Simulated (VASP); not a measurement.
# BaMn2P2: input slips in a magnetic run and what they do, part 2 of 2

Some runs on the magnet BaMn2P2 get a fault in the input on purpose. Which of them show, and how? The starting structure is a measured crystal structure from the Crystallography Open Database. The reference starts from antiferromagnetic moments, in one pattern that fits into this cell.

VASP 6.6.1.

Results so far: reference 3.37 μB on Mn; a k mesh far too coarse 0.00 μB on Mn; a total moment fixed by a leftover tag 2.74 μB on Mn.

### 6. Run with too few electronic steps

Level of this step: PBEsol, spin-polarised from an antiferromagnetic start; plane waves and PAW (Ba_sv, Mn_pv, P) (VASP).

A slip made on purpose: too few electronic steps. Against step 2 the input has NELM = 5.

INCAR

```
SYSTEM = BaMn2P2
PREC = Accurate
ENCUT = 400
EDIFF = 1E-06
NELM = 5
ISMEAR = 1
SIGMA = 0.1
LREAL = .FALSE.
ALGO = Normal
GGA = PS
NBANDS = 31
ISPIN = 2
MAGMOM = 0 4 -4 0 0
LMAXMIX = 4
LORBIT = 11
LWAVE = .FALSE.
LCHARG = .FALSE.
KPAR = 4
```

POSCAR

```
BaMn2P2
1.0
   -2.0185000000      2.0185000000      6.5305000000
    2.0185000000     -2.0185000000      6.5305000000
    2.0185000000      2.0185000000     -6.5305000000
Ba Mn P
1 2 2
Direct
    0.0000000000      0.0000000000      0.0000000000
    0.2500000000      0.7500000000      0.5000000000
    0.7500000000      0.2500000000      0.5000000000
    0.6430000000      0.6430000000      0.0000000000
    0.3570000000      0.3570000000      0.0000000000
```

KPOINTS

```
Automatic mesh
0
Gamma
10 10 10
0 0 0
```

PAW data sets: Ba_sv, Mn_pv and P (PBE family, release 64).

On the command line:

```bash
> mpirun -np 4 vasp_std
```

The program printed:

```text
[... set-up lines as in an earlier step ...]
 entering main loop
       N       E                     dE             d eps       ncg     rms          rms(c)
[... 4 cycles as in an earlier step ...]
DAV:   5    -0.411683688017E+02   -0.28314E-01   -0.28299E-01 17214   0.270E+00
 -----------------------------------------------------------------------------
|                                                                             |
|           W    W    AA    RRRRR   N    N  II  N    N   GGGG   !!!           |
|           W    W   A  A   R    R  NN   N  II  NN   N  G    G  !!!           |
|           W    W  A    A  R    R  N N  N  II  N N  N  G       !!!           |
|           W WW W  AAAAAA  RRRRR   N  N N  II  N  N N  G  GGG   !            |
|           WW  WW  A    A  R   R   N   NN  II  N   NN  G    G                |
|           W    W  A    A  R    R  N    N  II  N    N   GGGG   !!!           |
|                                                                             |
|     The electronic self-consistency was not achieved in the given           |
|     number of steps (NELM). The forces and other quantities evaluated       |
|     might not be reliable so examine the results carefully. If you find     |
|     spurious results, we suggest increasing NELM, if you were close to      |
|     convergence or switching to a different ALGO or adjusting the           |
|     density mixing parameters otherwise.                                    |
|                                                                             |
 -----------------------------------------------------------------------------

   1 F= -.41168369E+02 E0= -.41168928E+02  d E =0.167765E-02  mag=     0.0000
```

It took 42 s on 4 MPI ranks of Intel Xeon 6975P-C (Granite Rapids), shared host; peak memory 2.5 GiB.

From OUTCAR (step 6):

```text
  Total     -151.3892932   -151.3892932   -176.0424637      0.0000000     -0.0000000      0.0000000
  in kB    -2278.9868080  -2278.9868080  -2650.1111397      0.0000000     -0.0000000      0.0000000
  external PRESSURE =   -2402.6949186 kB  Pullay stress =       0.0000000 kB

 POSITION                                       TOTAL-FORCE (eV/Angst)
 -----------------------------------------------------------------------------------
      0.00000      0.00000      0.00000         0.000000      0.000000     -0.000000
      2.01850     -0.00000      3.26525         0.000000      0.000000      0.000000
     -0.00000      2.01850      3.26525         0.000000      0.000000     -0.000000
      0.00000      0.00000      8.39822        -0.000000     -0.000000     -0.423392
      0.00000      0.00000      4.66278        -0.000000     -0.000000      0.423392
 -----------------------------------------------------------------------------------
    total drift:                                0.000000     -0.000000      0.000000

  FREE ENERGIE OF THE ION-ELECTRON SYSTEM (eV)
  ---------------------------------------------------
  free  energy   TOTEN  =       -41.1683688017 eV

  energy  without entropy=      -41.1700464498  energy(sigma->0) =      -41.16892802

 magnetization (x)
# of ion       s       p       d       tot
------------------------------------------
    1        0.000   0.000   0.000   0.000
    2        0.032   0.034   2.846   2.911
    3       -0.032  -0.034  -2.846  -2.911
    4        0.000   0.000   0.000   0.000
    5        0.000   0.000   0.000   0.000
--------------------------------------------------
tot          0.000   0.000   0.000   0.000

[... 2 parts as in an earlier step ...]

[... 1 further part left out ...]
[key lines of the parts left out:]
E-fermi :   6.7587
```

The electronic loop didn't reach EDIFF within its 5 cycles (NELM).

### 7. Run with starting moments of zero

A slip made on purpose: starting moments of zero. Against step 2 the input has MAGMOM = 0 0 0 0 0 (also changed: NELM).

Edit INCAR of step 6 so:

```diff
@@ -4,3 +4,3 @@
 EDIFF = 1E-06
-NELM = 5
+NELM = 60
 ISMEAR = 1
@@ -12,3 +12,3 @@
 ISPIN = 2
-MAGMOM = 0 4 -4 0 0
+MAGMOM = 0 0 0 0 0
 LMAXMIX = 4
```

POSCAR is that of step 6.

KPOINTS is that of step 6.

On the command line:

```bash
> mpirun -np 4 vasp_std
```

The program printed:

```text
[... set-up lines as in an earlier step ...]
 entering main loop
       N       E                     dE             d eps       ncg     rms          rms(c)
DAV:   1     0.385325127687E+03    0.38533E+03   -0.21135E+04 13944   0.125E+03
DAV:   2    -0.116290492943E+02   -0.39695E+03   -0.37820E+03 13924   0.363E+02
DAV:   3    -0.403454610677E+02   -0.28716E+02   -0.27359E+02 16122   0.999E+01
DAV:   4    -0.413075208674E+02   -0.96206E+00   -0.95285E+00 17009   0.166E+01
[...]
DAV:  21    -0.351607643408E+02    0.12499E-04   -0.29820E-05 18569   0.239E-02    0.118E-01
DAV:  22    -0.351607598237E+02    0.45171E-05   -0.18044E-05 15669   0.202E-02    0.266E-02
DAV:  23    -0.351607605880E+02   -0.76423E-06   -0.35332E-06 15645   0.832E-03
   1 F= -.35160761E+02 E0= -.35159530E+02  d E =-.369295E-02  mag=     0.0005
```

The job ended after 2.9 min (4 MPI ranks; peak memory 2.6 GiB; 11 min of CPU time).

From OUTCAR (step 7):

```text
  Total      -12.7771973    -12.7771973    -10.6575473      0.0000000      0.0000000      0.0000000
  in kB     -192.3455977   -192.3455977   -160.4367726      0.0000000      0.0000000      0.0000000
  external PRESSURE =    -181.7093227 kB  Pullay stress =       0.0000000 kB

 POSITION                                       TOTAL-FORCE (eV/Angst)
 -----------------------------------------------------------------------------------
      0.00000      0.00000      0.00000         0.000000      0.000000     -0.000000
      2.01850     -0.00000      3.26525         0.000000      0.000000     -0.000000
     -0.00000      2.01850      3.26525         0.000000      0.000000     -0.000000
      0.00000      0.00000      8.39822        -0.000000     -0.000000      2.739754
      0.00000      0.00000      4.66278         0.000000      0.000000     -2.739754
 -----------------------------------------------------------------------------------
    total drift:                                0.000000     -0.000000      0.000000

  FREE ENERGIE OF THE ION-ELECTRON SYSTEM (eV)
  ---------------------------------------------------
  free  energy   TOTEN  =       -35.1607605880 eV

  energy  without entropy=      -35.1570676380  energy(sigma->0) =      -35.15952960

 magnetization (x)
# of ion       s       p       d       tot
------------------------------------------
    1       -0.000   0.000  -0.000  -0.000
    2       -0.000   0.000   0.001   0.001
    3       -0.000   0.000   0.001   0.001
    4        0.000   0.000   0.000   0.000
    5        0.000   0.000   0.000   0.000
--------------------------------------------------
tot          0.000   0.000   0.002   0.002

[... 2 parts as in an earlier step ...]

[... 1 further part left out ...]
[key lines of the parts left out:]
E-fermi :   5.0858
```

Starting moments of zero: the moments inside the Mn spheres have a mean size of 0.00 μB, and the cell carries 0.00 μB, with no gap.

### 8. All runs side by side

```csv
run,ended,mean size of the moment on Mn (μB),cell (μB),gap on the mesh (eV),core minutes
reference,converged,3.37,0.0,0.05,10.3
a k mesh far too coarse,converged,0.0,0.0,-,0.493
a list of starting moments that is one short,stopped by VASP,-,-,-,0.24
a total moment fixed by a leftover tag,converged,2.74,0.0,-,8.87
too few electronic steps,not converged,-,-,-,2.8
starting moments of zero,converged,0.0,0.0,none,11.4
```

Core minutes are wall time times ranks of the run shown, on a shared host.

### 9. Results

```
mean size of the moment on Mn, reference                              : 3.37 μB
mean size of the moment on Mn, a k mesh far too coarse                : 0.00 μB
mean size of the moment on Mn, a total moment fixed by a leftover tag : 2.74 μB
mean size of the moment on Mn, starting moments of zero               : 0.00 μB
run with a list of starting moments that is one short                 : stopped by VASP
run with too few electronic steps                                     : not converged
```

What this shows: VASP stopped by itself in the run with a list of starting moments that is one short. The run with too few electronic steps didn't converge. Finished, but with signs in the output that stand out against the reference: a k mesh far too coarse, with the Mn moment changed from 3.37 to 0.00 μB and the energy by +1245 meV an atom (signs: a largest site moment of 0.00 μB against 3.37 μB, a stress of up to 26.1 GPa, a large entropy term in the energy and forces of up to 4.03 eV/Å); a total moment fixed by a leftover tag, with the Mn moment changed from 3.37 to 2.74 μB and the energy by +177 meV an atom (signs: a stress of up to 10.6 GPa, forces of up to 1.56 eV/Å and a total moment of 0.00 μB where the tag asks for 2); starting moments of zero, with the Mn moment changed from 3.37 to 0.00 μB and the energy by +281 meV an atom (signs: no moments, where the reference has up to 3.37 μB, a stress of up to 19.2 GPa and forces of up to 2.74 eV/Å). Further runs on this material are not shown.

[Lines on the potential files, build, host, timing and source positions are cut from VASP's logs without a mark.]

[Logs are printed without paths, hosts, clocks, repeated set-up lines and the standing remarks that a program may print on its own settings, such as how far it seeks lower states.]

[Hosts, paths, dates, database ids (printed as entryN), source tags and the programs' standing remarks are cut or masked in the printed files.]
